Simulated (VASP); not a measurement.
A run of VASP 6.6.1 is set up as follows.

File POSCAR:

```
Ca2AsI
1.0
    2.0885742389      1.2058388991      7.2442500000
   -2.0885742389      1.2058388991      7.2442500000
    0.0000000000     -2.4116777981      7.2442500000
Ca As I
2 1 1
Direct
    0.2313000000      0.2313000000      0.2313000000
    0.7687000000      0.7687000000      0.7687000000
    0.5000000000      0.5000000000      0.5000000000
    0.0000000000      0.0000000000      0.0000000000
```

INCAR.step1

```
SYSTEM = Ca2AsI
PREC     = Accurate       ! precision mode
ENCUT    = 520            ! plane-wave cutoff, eV
ISMEAR   = 0              ! smearing method
SIGMA    = 0.05           ! smearing width, eV
LREAL    = .FALSE.        ! projectors in reciprocal space
LASPH    = .TRUE.         ! aspherical terms in the spheres
NELM     = 80             ! most SCF steps
NBANDS   = 24             ! bands
GGA      = PE             ! functional
ALGO     = Normal         ! electronic algorithm
EDIFF    = 1E-4           ! SCF threshold, eV
LWAVE    = .TRUE.         ! write WAVECAR
LCHARG   = .FALSE.        ! write CHGCAR
```

INCAR.step2

```
SYSTEM = Ca2AsI
PREC     = Accurate       ! precision mode
ENCUT    = 520            ! plane-wave cutoff, eV
EDIFF    = 1E-6           ! SCF threshold, eV
ISMEAR   = 0              ! smearing method
SIGMA    = 0.05           ! smearing width, eV
LREAL    = .FALSE.        ! projectors in reciprocal space
LASPH    = .TRUE.         ! aspherical terms in the spheres
NELM     = 80             ! most SCF steps
ALGO     = Normal         ! electronic algorithm
ISIF     = 2              ! what is computed and relaxed
LWAVE    = .FALSE.        ! write WAVECAR
LCHARG   = .FALSE.        ! write CHGCAR
METAGGA  = R2SCAN         ! meta-GGA
LMIXTAU  = .TRUE.       
NBANDS   = 24             ! bands
ISTART   = 1
```

Contents of KPOINTS:

```
regular mesh
0
G
  6 6 6
  0 0 0
```

Potentials or basis: VASP PAW PBE potentials, release 64 (Ca_sv, As, I).

Command:

```bash
$ cat potpaw_PBE.64/Ca_sv/POTCAR potpaw_PBE.64/As/POTCAR potpaw_PBE.64/I/POTCAR > POTCAR
$ cp INCAR.step1 INCAR
$ mpirun -np 1 vasp_std > vasp.out
$ cp INCAR.step2 INCAR
$ mpirun -np 1 vasp_std > vasp.out
```

Question: What does it give for the pressure?

Answer: 6.6 GPa.

Question: Estimate the largest force.

Answer: 0.549 eV/Å.

Stress tensor (GPa, compression positive):
```
7.13 0.00 0.00
0.00 7.13 0.00
0.00 0.00 5.45
```

Caveat: the cell differs from its parent crystal (strain -0.050 along x and y, -0.025 along z); the PAW data sets were made with another functional, which shifts forces and pressure a little.

The r2SCAN single point behind this (4 atoms in its input) took 12 min of wall time on one MPI rank of Intel Xeon Platinum 8488C (Sapphire Rapids). The host was shared, so the time is rough.
